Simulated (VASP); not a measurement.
# KCaF3 (P4/mmm) in VASP: notebook, part 2 of 2

VASP 6.6.1. Earlier steps stand in the parts before.

**3. Single point, PBEsol (strain +0.000 along x and y, +0.030 along z)**

File INCAR:

```
SYSTEM = KCaF3
PREC = Accurate ; ENCUT = 520
EDIFF = 1E-6 ; ISMEAR = 0
SIGMA = 0.05 ; LREAL = .FALSE.
LASPH = .TRUE. ; NELM = 60
ALGO = Normal ; ISIF = 2
LWAVE = .FALSE. ; LCHARG = .FALSE.
GGA = PS ; NBANDS = 28
```

File KPOINTS:

```
Automatic mesh
0
G
  6 6 6
  0 0 0
```

File POSCAR:

```
KCaF3
1.0
    4.4817260000      0.0000000000      0.0000000000
    0.0000000000      4.4817260000      0.0000000000
    0.0000000000      0.0000000000      4.6161777800
K Ca F
1 1 3
Direct
    0.5000000000      0.5000000000      0.5000000000
    0.0000000000      0.0000000000      0.0000000000
    0.0000000000      0.5000000000      0.0000000000
    0.0000000000      0.0000000000      0.5000000000
    0.5000000000      0.0000000000      0.0000000000
```

Potentials or basis: VASP PAW PBE potentials, release 64 (K_sv, Ca_sv, F).

The run is started by

```
$ cat potpaw_PBE.64/K_sv/POTCAR potpaw_PBE.64/Ca_sv/POTCAR potpaw_PBE.64/F/POTCAR > POTCAR
$ mpirun -np 1 vasp_std > vasp.out
```

OUTCAR:

```text
SYSTEM = KCaF3
   PREC = Accurate
   ENCUT = 520
   EDIFF = 1E-6
   ISMEAR = 0
   LREAL = .FALSE.
   LASPH = .TRUE.
   NELM = 60
   ISIF = 2
   GGA = PS

 ion  position               nearest neighbor table
   1  0.500  0.500  0.500-
   2  0.000  0.000  0.000-   3 2.24   5 2.24   3 2.24   5 2.24   4 2.31   4 2.31
   3  0.000  0.500  0.000-   2 2.24   2 2.24
   4  0.000  0.000  0.500-   2 2.31   2 2.31
   5  0.500  0.000  0.000-   2 2.24   2 2.24

  LATTYP: Found a simple tetragonal cell.
 ALAT       =     4.4817260000
 C/A-ratio  =     1.0300000000

  Lattice vectors:

 A1 = (   4.4817260000,   0.0000000000,   0.0000000000)
 A2 = (   0.0000000000,   4.4817260000,   0.0000000000)
 A3 = (   0.0000000000,   0.0000000000,   4.6161777800)

Analysis of symmetry for initial positions (statically):
=====================================================================
 Subroutine PRICEL returns:
 Original cell was already a primitive cell.

 Routine SETGRP: Setting up the symmetry group for a
 simple tetragonal supercell.

 Subroutine GETGRP returns: Found 16 space group operations
 (whereof 16 operations were pure point group operations)
 out of a pool of 16 trial point group operations.

The static configuration has the point symmetry D_4h.

Analysis of symmetry for dynamics (positions and initial velocities):
=====================================================================
 Subroutine PRICEL returns:
 Original cell was already a primitive cell.

 Routine SETGRP: Setting up the symmetry group for a
 simple tetragonal supercell.

 Subroutine GETGRP returns: Found 16 space group operations
 (whereof 16 operations were pure point group operations)
 out of a pool of 16 trial point group operations.

The dynamic configuration has the point symmetry D_4h.

 Subroutine INISYM returns: Found 16 space group operations
 (whereof 16 operations are pure point group operations),
 and found     1 'primitive' translations

[... 117 lines left out ...]
   IALGO  =     38    algorithm
   IMIX   =      4    mixing-type and parameters
     AMIX     =   0.40;   BMIX     =  1.00
     AMIX_MAG =   1.60;   BMIX_MAG =  1.00
  volume/ion in A,a.u.               =      18.54       125.14
  Fermi-wavevector in a.u.,A,eV,Ry     =   1.237002  2.337595 20.819285  1.530174
  Thomas-Fermi vector in A             =   2.371587
   LORBIT       =      0    0 simple, 1 ext, 2 COOP (PROOUT), +10 PAW based schemes
   GGA     = PS    functional components
   LHFCALC =     F    Hartree Fock is set to
   AEXX    =    0.0000 exact exchange contribution
   IVDW    =     0    specifies the selected vdW correction
   LEPSILON=     F    determine dielectric tensor
   LRPA    =     F    only Hartree local field effects (RPA)
 non-spin polarized calculation
 Gauss-broadening in eV      SIGMA  =   0.05
  energy-cutoff  :      520.00
  volume of cell :       92.72
 maximum number of plane-waves:      2533
 NGX is ok and might be reduce to    36
   NGX = 17   NGY = 17   NGZ = 17

 number of electron      40.0000017 magnetization

 Free energy of the ion-electron system (eV)
  ---------------------------------------------------
  ext. energy  EPLUGINS =         0.00000000
  ---------------------------------------------------
  free energy    TOTEN  =       -26.20830117 eV

  energy without entropy =      -26.20830117  energy(sigma->0) =      -26.20830117

 E-fermi :  -2.4722     XC(G=0):  -8.4870

 val. band max:       -2.7663717035   @ k =   0.5000   0.5000   0.5000
 cond. band min:       3.1253077145   @ k =   0.0000   0.0000   0.0000
 fundamental gap:      5.8916794181
 Fermi energy:        -2.4721656540

 k-point     1 :       0.0000    0.0000    0.0000
  band No.  band energies     occupation
      1     -38.2450      2.00000
      2     -29.3964      2.00000
      3     -21.8453      2.00000
      4     -21.7558      2.00000
      5     -21.6314      2.00000
      6     -19.4659      2.00000
[... 733 lines left out ...]
     27       7.8120      0.00000
     28       8.5117      0.00000

 [... further k-points ...]
[... 5 lines left out ...]
  --------------------------------------------------------------------------------------
  -------------------------------------------------------------------------------------
  Total       -1.5440816     -1.5440816     -2.7120662      0.0000000      0.0000000      0.0000000
  in kB      -26.6813436    -26.6813436    -46.8638265      0.0000000      0.0000000      0.0000000
  external PRESSURE =     -33.4088379 kB  Pullay stress =       0.0000000 kB

 VOLUME and BASIS-vectors are now :
 -----------------------------------------------------------------------------
  energy-cutoff  :      520.00
  volume of cell :       92.72
      direct lattice vectors                 reciprocal lattice vectors
     4.481726000  0.000000000  0.000000000     0.223128322  0.000000000  0.000000000
     0.000000000  4.481726000  0.000000000     0.000000000  0.223128322  0.000000000
     0.000000000  0.000000000  4.616177780     0.000000000  0.000000000  0.216629438

 POSITION                                       TOTAL-FORCE (eV/Angst)
 -----------------------------------------------------------------------------------
      2.24086      2.24086      2.30809         0.000000      0.000000      0.000000
      0.00000      0.00000      0.00000         0.000000      0.000000      0.000000
      0.00000      2.24086      0.00000         0.000000      0.000000      0.000000
      0.00000      0.00000      2.30809         0.000000      0.000000      0.000000
      2.24086      0.00000      0.00000         0.000000      0.000000      0.000000
 -----------------------------------------------------------------------------------
    total drift:                                0.000000      0.000000     -0.000000

  FREE ENERGIE OF THE ION-ELECTRON SYSTEM (eV)
  ---------------------------------------------------
  free  energy   TOTEN  =       -26.2083011679 eV

  energy  without entropy=      -26.2083011679  energy(sigma->0) =      -26.20830117
```

OSZICAR:

```text
N       E                     dE             d eps       ncg     rms          rms(c)
DAV:   1     0.361461141752E+03    0.36146E+03   -0.21097E+04  2240   0.138E+03
DAV:   2    -0.555843630319E+01   -0.36702E+03   -0.35629E+03  2744   0.381E+02
DAV:   3    -0.273478581638E+02   -0.21789E+02   -0.21715E+02  2892   0.948E+01
DAV:   4    -0.287072208707E+02   -0.13594E+01   -0.13572E+01  4040   0.144E+01
DAV:   5    -0.287162963053E+02   -0.90754E-02   -0.90751E-02  2828   0.133E+00    0.931E+00
DAV:   6    -0.263869572000E+02    0.23293E+01   -0.96670E+00  2516   0.171E+01    0.399E+00
DAV:   7    -0.262788572472E+02    0.10810E+00   -0.45729E-01  3564   0.448E+00    0.229E+00
DAV:   8    -0.262082895883E+02    0.70568E-01   -0.17715E-01  2848   0.347E+00    0.448E-01
DAV:   9    -0.262076445336E+02    0.64505E-03   -0.35021E-02  3516   0.116E+00    0.235E-01
DAV:  10    -0.262082021968E+02   -0.55766E-03   -0.30089E-03  2996   0.355E-01    0.121E-01
DAV:  11    -0.262082719045E+02   -0.69708E-04   -0.53889E-04  3344   0.171E-01    0.463E-02
DAV:  12    -0.262083021836E+02   -0.30279E-04   -0.94189E-05  3208   0.654E-02    0.121E-02
DAV:  13    -0.262083009205E+02    0.12631E-05   -0.48872E-06  3080   0.141E-02    0.609E-03
DAV:  14    -0.262083011679E+02   -0.24742E-06   -0.38476E-06  2308   0.133E-02
   1 F= -.26208301E+02 E0= -.26208301E+02  d E =-.564729E-18
```

stdout:

```text
POSCAR found type information on POSCAR K CaF
 POSCAR found :  3 types and       5 ions
 scaLAPACK will be used
 -----------------------------------------------------------------------------
|                                                                             |
|                                                                             |
|     You enforced a specific xc type in the INCAR file but a different       |
|     I HOPE YOU KNOW WHAT YOU ARE DOING!                                     |
|                                                                             |
 -----------------------------------------------------------------------------

 LDA part: xc-table for (Slater+PW92), standard interpolation
 POSCAR, INCAR and KPOINTS ok, starting setup
 FFT: planning ... GRIDC
 FFT: planning ... GRID_SOFT
 FFT: planning ... GRID
 WAVECAR not read
 entering main loop
```

Run time: 2.1 min. Hardware: 1 thread of Intel Xeon Platinum 8375C at 2.90GHz (Ice Lake), shared host; peak memory 0.26 GiB.

What came out:

| Item | Value |
| --- | --- |
| Free energy | -26.2083 eV |
| Pressure | -3.3 GPa |
| Band gap on the k mesh | 5.89 eV (least direct gap 6.07 eV) |

Caveat: the cell differs from its parent crystal (strain +0.000 along x and y, +0.030 along z); the PAW data sets were made with another functional, which shifts forces and pressure a little.

**4. Single point, PBEsol (strain +0.015 along x and y, +0.000 along z)**

File INCAR:

```
PREC     = Accurate       # precision mode
ENCUT    = 520            # plane-wave cutoff, eV
EDIFF    = 1E-7           # SCF threshold, eV
ISMEAR   = 0              # smearing method
SIGMA    = 0.05           # smearing width, eV
LREAL    = F              # projectors in reciprocal space
LASPH    = T              # aspherical terms in the spheres
NELM     = 100            # most SCF steps
ALGO     = Normal         # electronic algorithm
ISIF     = 2              # what is computed and relaxed
LWAVE    = F              # write WAVECAR
LCHARG   = T              # write CHGCAR
GGA      = PS             # functional
LELF     = T              # ELF
LVHAR    = T            
NBANDS   = 28             # bands
```

File KPOINTS:

```
regular mesh
0
Gamma
  6 6 6
```

Changes to POSCAR since step 3:

```diff
@@ -2,5 +2,5 @@
 1.0
-    4.4817260000      0.0000000000      0.0000000000
-    0.0000000000      4.4817260000      0.0000000000
-    0.0000000000      0.0000000000      4.6161777800
+    4.5489518900      0.0000000000      0.0000000000
+    0.0000000000      4.5489518900      0.0000000000
+    0.0000000000      0.0000000000      4.4817260000
 K Ca F
```

The run is started by

```
$ cat potpaw_PBE.64/K_sv/POTCAR potpaw_PBE.64/Ca_sv/POTCAR potpaw_PBE.64/F/POTCAR > POTCAR
$ mpirun -np 1 vasp_std > vasp.out
```

Wall time 2.2 min (1 thread of Intel Xeon Platinum 8375C at 2.90GHz (Ice Lake), shared host); peak memory 0.26 GiB.

Results (log left out):

```
Free energy            : -26.2164 eV
Pressure               : -3.4 GPa
Band gap on the k mesh : 5.89 eV (least direct gap 6.08 eV)
```

Stress tensor (GPa, compression positive):
```
-3.76  0.00  0.00
 0.00 -3.76  0.00
 0.00  0.00 -2.66
```

Levels at points of the mesh, in eV from the valence-band top:
| k point | band 16 | band 17 | band 18 | band 19 | band 20 | band 21 | band 22 | band 23 | band 24 | band 25 |
| --- | --- | --- | --- | --- | --- | --- | --- | --- | --- | --- |
| (0.00, 0.00, 0.00) | -0.38 | -0.34 | -0.19 | -0.19 | -0.19 | 5.89 | 8.67 | 8.72 | 8.72 | 8.95 |
| (0.50, 0.00, 0.00) | -0.58 | -0.56 | -0.49 | -0.26 | -0.25 | 7.95 | 8.50 | 9.04 | 9.40 | 9.43 |
| (0.50, 0.50, 0.00) | -0.62 | -0.59 | -0.59 | -0.53 | -0.01 | 8.87 | 9.25 | 9.25 | 9.28 | 10.19 |
| (0.00, 0.00, 0.50) | -0.65 | -0.65 | -0.47 | -0.25 | -0.25 | 8.01 | 8.49 | 9.03 | 9.46 | 9.46 |
| (0.50, 0.00, 0.50) | -0.63 | -0.53 | -0.53 | -0.51 | -0.01 | 8.94 | 9.22 | 9.22 | 9.26 | 10.23 |
| (0.50, 0.50, 0.50) | -1.24 | -1.18 | -0.01 | -0.01 | 0.00 | 9.52 | 9.54 | 9.54 | 9.74 | 9.78 |

Caveat: the cell differs from its parent crystal (strain +0.015 along x and y, +0.000 along z); the PAW data sets were made with another functional, which shifts forces and pressure a little. A k mesh can miss the band edges.

**5. Summary**

| cell | gap on the mesh (eV) | pressure (GPa) |
| --- | --- | --- |
| a = 4.549, b = 4.549, c = 4.415 Å, 5 atoms | 5.95 | -2.8 |
| a = 4.482, b = 4.482, c = 4.616 Å, 5 atoms | 5.89 | -3.3 |
| a = 4.549, b = 4.549, c = 4.482 Å, 5 atoms | 5.89 | -3.4 |

Alike in all rows: task single point; level PBEsol; potentials or basis VASP PAW PBE potentials, release 64 (K_sv, Ca_sv, F); no spin polarisation; k mesh 6 × 6 × 6; cutoff (eV) 520; smearing gaussian 0.05 eV.

Caveats: the PAW data sets were made with another functional, which shifts forces and pressure a little.

Total energies depend on the potentials used, so only differences within one code and one set of settings carry meaning.
